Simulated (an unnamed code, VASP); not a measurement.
# Cross-check of BeCo between VASP and the unnamed code, part 2 of 2

One calculation is typed for both programs; each brings its own data sets. How far apart do they land? The two relaxations start from unlike cells of this crystal (the structure described is the unnamed code's start), so only their ends are compared.

VASP 6.6.1 and the unnamed code.

So far: The structure; the unnamed code: relaxation of cell and atoms, BLYP.

## Step 3: VASP: relaxation of cell and atoms, BLYP

Level of this step: BLYP, spin-polarised from a ferromagnetic start; plane waves and PAW (Be, Co) (VASP).

Its own start cell and the same functional (in two slightly different forms), mesh and smearing now go to VASP, with its own data sets.

Lines of VASP's logs that name or quote its potential files are left out.

Contents of INCAR:

```
SYSTEM = BeCo
PREC = Accurate
ENCUT = 600
EDIFF = 1E-07
NELM = 200
ISMEAR = 0
SIGMA = 0.1
LREAL = .FALSE.
ALGO = Normal
GGA = B5
ALDAX = 1
AGGAX = 1
AGGAC = 1
ALDAC = 0
NBANDS = 13
ISPIN = 2
MAGMOM = -0.02 0.37
LASPH = .TRUE.
LMAXMIX = 4
LORBIT = 11
LWAVE = .FALSE.
LCHARG = .FALSE.
ISIF = 3
IBRION = 2
NSW = 80
EDIFFG = -0.005
GGA_COMPAT = .FALSE.
NELMIN = 4
KPAR = 2
```

Contents of POSCAR:

```
BeCo
1.0
    2.6162029313      0.0000000000      0.0000000000
    0.0000000000      2.6162029313      0.0000000000
    0.0000000000      0.0000000000      2.6162029313
Be Co
1 1
Direct
    0.0000000000      0.0000000000      0.0000000000
    0.5000000000      0.5000000000      0.5000000000
```

Contents of KPOINTS:

```
Automatic mesh
0
Gamma
14 14 14
0 0 0
```

The projector-augmented-wave data sets are Be and Co (PBE family, release 64).

The run is started by

```console
> mpirun -np 2 vasp_std
```

Numbers of over 12 decimals in the logs are rounded to 6 here.

The log of the run:

```text
[banner, memory and clock lines left out]
running    2 mpi-ranks, on    1 nodes
 distrk:  each k-point on    1 cores,    2 groups
 distr:  one band on    1 cores,    1 groups

 POSCAR found type information on POSCAR BeCo
 POSCAR found :  2 types and       2 ions
|                                                                             |
|               ----> ADVICE to this user running VASP <----                  |
|                                                                             |
|     You enforced a specific xc type in the INCAR file but a different       |
|     [... a line on the potential file left out ...]
|     I HOPE YOU KNOW WHAT YOU ARE DOING!                                     |
|                                                                             |

 LDA part: xc-table for (Slater(with rela. corr.)+VWN5), standard interpolation
 POSCAR, INCAR and KPOINTS ok, starting setup
 FFT: planning ... GRIDC
 FFT: planning ... GRID_SOFT
 FFT: planning ... GRID
 WAVECAR not read
 entering main loop
       N       E                     dE             d eps       ncg     rms          rms(c)
DAV:   1     0.373461897054E+02    0.37346E+02   -0.57287E+03  6336   0.107E+03
DAV:   2    -0.104754897357E+02   -0.47822E+02   -0.43940E+02  6570   0.184E+02
DAV:   3    -0.122150340597E+02   -0.17395E+01   -0.17123E+01  7555   0.401E+01
DAV:   4    -0.122331199219E+02   -0.18086E-01   -0.18079E-01  7623   0.372E+00
DAV:   5    -0.122336232711E+02   -0.50335E-03   -0.50334E-03  7907   0.594E-01    0.138E+01
DAV:   6    -0.141350829682E+02   -0.19015E+01   -0.70287E+01  7775   0.100E+02    0.180E+01
DAV:   7    -0.982731166531E+01    0.43078E+01   -0.35735E+01  7670   0.594E+01    0.233E+00
DAV:   8    -0.979313890328E+01    0.34173E-01   -0.17978E-01  7516   0.388E+00    0.140E+00
DAV:   9    -0.978241686474E+01    0.10722E-01   -0.68942E-02  9355   0.215E+00    0.411E-01
DAV:  10    -0.978244325603E+01   -0.26391E-04   -0.15294E-03  7101   0.368E-01    0.148E-01
DAV:  11    -0.978241783345E+01    0.25423E-04   -0.17199E-04  8443   0.112E-01    0.782E-02
DAV:  12    -0.978240895294E+01    0.88805E-05   -0.39839E-05  7000   0.787E-02    0.210E-02
DAV:  13    -0.978240800130E+01    0.95164E-06   -0.31769E-06  7855   0.171E-02    0.470E-03
DAV:  14    -0.978240801293E+01   -0.11627E-07   -0.62840E-07  6256   0.723E-03
   1 F= -.97824080E+01 E0= -.97777764E+01  d E =-.978241E+01  mag=     0.3420
 curvature:   0.00 expect dE= 0.000E+00 dE for cont linesearch  0.000E+00
 trial: gam= 0.00000 g(F)=  0.000E+00 g(S)=  0.830E-05 ort = 0.000E+00 (trialstep = 0.100E+01)
 search vector abs. value=  0.830E-05
 bond charge predicted
       N       E                     dE             d eps       ncg     rms          rms(c)
DAV:   1    -0.978251494296E+01   -0.10694E-03   -0.14317E-03  7355   0.520E-01    0.905E-02
DAV:   2    -0.978259522509E+01   -0.80282E-04   -0.34842E-03  7640   0.675E-01    0.104E-01
DAV:   3    -0.978240673030E+01    0.18849E-03   -0.12969E-03  7620   0.420E-01    0.135E-02
DAV:   4    -0.978240352633E+01    0.32040E-05   -0.55503E-06  6965   0.207E-02    0.487E-03
DAV:   5    -0.978240340887E+01    0.11745E-06   -0.37347E-07  6673   0.465E-03    0.105E-03
DAV:   6    -0.978240346548E+01   -0.56609E-07   -0.24921E-08  3500   0.140E-03
   2 F= -.97824035E+01 E0= -.97777681E+01  d E =0.454745E-05  mag=     0.3424
 trial-energy change:    0.000005  1 .order    0.000002   -0.000008    0.000011
 step:   0.2492(harm=  0.4231)  dis= 0.00000  next Energy=    -9.782409 (dE=-0.987E-06)
 bond charge predicted
       N       E                     dE             d eps       ncg     rms          rms(c)
DAV:   1    -0.978247009811E+01   -0.66689E-04   -0.81217E-04  7375   0.392E-01    0.678E-02
DAV:   2    -0.978251505300E+01   -0.44955E-04   -0.19516E-03  7620   0.506E-01    0.778E-02
DAV:   3    -0.978240970881E+01    0.10534E-03   -0.72982E-04  7605   0.315E-01    0.101E-02
DAV:   4    -0.978240823557E+01    0.14732E-05   -0.31869E-06  6937   0.157E-02    0.352E-03
DAV:   5    -0.978240818007E+01    0.55494E-07   -0.19032E-07  5676   0.341E-03
   3 F= -.97824082E+01 E0= -.97777753E+01  d E =-.167140E-06  mag=     0.3422
 curvature:  -0.19 expect dE=-0.492E-07 dE for cont linesearch -0.492E-07
 trial: gam= 0.00000 g(F)=  0.287E-65 g(S)=  0.256E-06 ort =-0.146E-05 (trialstep = 0.850E+00)
 search vector abs. value=  0.256E-06
 reached required accuracy - stopping structural energy minimisation
```

Parts of OUTCAR (step 3):

```text
ion  position               nearest neighbor table
   1  0.000  0.000  0.000-   2 2.27   2 2.27   2 2.27   2 2.27   2 2.27   2 2.27   2 2.27   2 2.27

  LATTYP: Found a simple cubic cell.
 ALAT       =     2.6162029313

 Subroutine GETGRP returns: Found 48 space group operations
 (whereof 48 operations were pure point group operations)

The static configuration has the point symmetry O_h .

 Found    120 irreducible k-points:

   k-points           NKPTS =    120   k-points in BZ     NKDIM =    120   number of bands    NBANDS=     13

   dimension x,y,z NGX =    24 NGY =   24 NGZ =   24
   dimension x,y,z NGXF=    48 NGYF=   48 NGZF=   48

   ENCUT  =  600.0 eV  44.10 Ry    6.64 a.u.   5.23  5.23  5.23*2*pi/ulx,y,z

   NELECT =      11.0000    total number of electrons

 k-points in reciprocal lattice and weights: Automatic mesh
   0.00000000  0.00000000  0.00000000       0.000
   0.07142857  0.00000000  0.00000000       0.002
   0.14285714  0.00000000  0.00000000       0.002
   0.21428571  0.00000000  0.00000000       0.002
   0.28571429  0.00000000  0.00000000       0.002
   0.35714286  0.00000000  0.00000000       0.002
   0.42857143  0.00000000  0.00000000       0.002
   0.50000000  0.00000000  0.00000000       0.001
   0.07142857  0.07142857  0.00000000       0.004
[...]
0.50000000  0.50000000  0.42857143       0.002
   0.50000000  0.50000000  0.50000000       0.000

 average (electrostatic) potential at core
       1 -30.0689       2 -78.9322

 E-fermi :   9.0747

 spin component 1
 k-point     1 :       0.0000    0.0000    0.0000
  band No.  band energies     occupation
    ...
      2       6.4355      1.00000
      3       6.4355      1.00000
      4       8.8281      0.99976
      5       8.8281      0.99976
      6       8.8281      0.99976
      7      16.6526      0.00000
      8      16.6526      0.00000
      9      16.6526      0.00000
     10      24.4315      0.00000
     11      24.4315      0.00000
    ...

 k-point     2 :       0.0714    0.0000    0.0000
  band No.  band energies     occupation
    ...
      2       6.4485      1.00000
      3       6.4571      1.00000
      4       8.7587      1.00000
      5       8.7588      1.00000
      6       8.8327      0.99969
      7      16.0881      0.00000
      8      16.8200      0.00000
      9      16.8200      0.00000
     10      24.4416      0.00000
     11      25.0547      0.00000
    ...

 k-point     3 :       0.1429    0.0000    0.0000
  band No.  band energies     occupation
    ...
      2       6.4735      1.00000
      3       6.5180      1.00000
      4       8.5740      1.00000
      5       8.5740      1.00000
      6       8.8457      0.99940
      7      14.8083      0.00000
      8      17.2987      0.00000
      9      17.2987      0.00000
     10      24.4717      0.00000
     11      26.4181      0.00000
    ...

 k-point     4 :       0.2143    0.0000    0.0000
  band No.  band energies     occupation
    ...
      2       6.4659      1.00000
      3       6.6075      1.00000
      4       8.3279      1.00000
      5       8.3279      1.00000
      6       8.8646      0.99852
      7      13.3619      0.00000
      8      18.0308      0.00000
      9      18.0308      0.00000
     10      24.5204      0.00000
     11      27.6795      0.00000
    ...

 k-point     5 :       0.2857    0.0000    0.0000
  band No.  band energies     occupation
    ...
      2       6.3461      1.00000
      3       6.7089      1.00000
      4       8.0778      1.00000
      5       8.0778      1.00000
      6       8.8855      0.99626
      7      12.0532      0.00000
      8      18.9440      0.00000
      9      18.9440      0.00000
     10      24.5831      0.00000
     11      28.3620      0.00000
    ...

 k-point     6 :       0.3571    0.0000    0.0000
  band No.  band energies     occupation
    ...
      2       6.0197      1.00000
      3       6.8023      1.00000
      4       7.8691      1.00000
      5       7.8691      1.00000
      6       8.9045      0.99194
      7      11.0698      0.00000
      8      19.9435      0.00000
      9      19.9435      0.00000
     10      24.6501      0.00000
     11      28.6183      0.00000
    ...

  Total       -0.0018795     -0.0018795     -0.0018795     -0.0000000      0.0000000     -0.0000000
  in kB       -0.1681349     -0.1681349     -0.1681349     -0.0000000      0.0000000     -0.0000000
  external PRESSURE =      -0.1681349 kB  Pullay stress =       0.0000000 kB

  energy-cutoff  :      600.00
  volume of cell :       17.91
      direct lattice vectors                 reciprocal lattice vectors
     2.616371334 -0.000000000 -0.000000000     0.382208743  0.000000000 -0.000000000
    -0.000000000  2.616371334 -0.000000000     0.000000000  0.382208743  0.000000000
     0.000000000 -0.000000000  2.616371334     0.000000000  0.000000000  0.382208743

 POSITION                                       TOTAL-FORCE (eV/Angst)
 -----------------------------------------------------------------------------------
      0.00000      0.00000      0.00000        -0.000000      0.000000      0.000000
      1.30819      1.30819      1.30819         0.000000     -0.000000      0.000000
 -----------------------------------------------------------------------------------
    total drift:                                0.000000     -0.000000     -0.000000

  FREE ENERGIE OF THE ION-ELECTRON SYSTEM (eV)
  ---------------------------------------------------
  free  energy   TOTEN  =        -9.7824081801 eV

  energy  without entropy=       -9.7731424796  energy(sigma->0) =       -9.77777533

 reached required accuracy - stopping structural energy minimisation

 total charge
# of ion       s       p       d       tot
------------------------------------------
    1        0.448   0.690   0.000   1.138
    2        0.468   0.538   7.455   8.461
--------------------------------------------------
tot          0.915   1.229   7.455   9.599

 magnetization (x)
# of ion       s       p       d       tot
------------------------------------------
    1       -0.005  -0.016   0.000  -0.021
    2        0.001   0.001   0.364   0.366
--------------------------------------------------
tot         -0.004  -0.015   0.364   0.345

[... 6 further parts left out ...]
```

CONTCAR:

```
BeCo
   1.00000000000000
     2.6163713342200241   -0.0000000000000000   -0.0000000000000000
    -0.0000000000000000    2.6163713342200241   -0.0000000000000000
     0.0000000000000000   -0.0000000000000000    2.6163713342200241
  Be              Co
     1     1
Direct
     0.0000000000000000    0.0000000000000000    0.0000000000000000
     0.5000000000000000    0.5000000000000000    0.5000000000000000
```

## Step 4: Differences

Known differences besides the potentials themselves: VASP starts from the moments at which the unnamed code ended; the data sets hold 19 valence electrons in the unnamed code (on its default PAW (the set named soft_2) files) and 11 in VASP; the cutoff is 420 eV in the unnamed code and 600 eV in VASP; the unnamed code makes its cores anew for this functional, VASP keeps those of its PBE data sets; VASP's log shows a relativistic correction to its local exchange, the unnamed code's none; the unnamed code adds a Pulay correction to the stress that steers its cell, VASP none; site moments are counted in spheres of each program's own size. Total energies have different zeros and are not compared.

The two programs side by side:

```tsv
quantity	unnamed code	VASP	difference
volume (Å³)	17.91	17.91	-0.01 %
edge a after relaxation, in the typed setting (Å)	2.616	2.616	-0.01 %
total moment (μB)	0.35	0.34	+0.01
moment on Co2 (μB)	0.37	0.37	+0.01
```

## Step 5: Outcome

* difference in volume (relaxation of cell and atoms, BLYP): -0.015 %

The difference in volume is -0.015 % (relaxation of cell and atoms, BLYP), within the 1.2 % picked in this series as the mark of a large difference, as far as the stopping tolerances let one tell. The data sets hold unlike numbers of valence electrons (19 in the unnamed code and 11 in VASP), so part of the differences may come from the potentials. 2 further pairs of this series are not shown here. How closely two codes agree says nothing of how well the functional describes the real material.

[Lines on the potential files, build, host, timing and source positions are cut from VASP's logs without a mark.]

[Logs are printed without paths, hosts, clocks, repeated set-up lines and the standing remarks that a program may print on its own settings, such as how far it seeks lower states.]

[Hosts, paths, dates, database ids (printed as entryN), source tags and the programs' standing remarks are cut or masked in the printed files.]

[VASP runs that did not converge can be left out without a line of their own.]
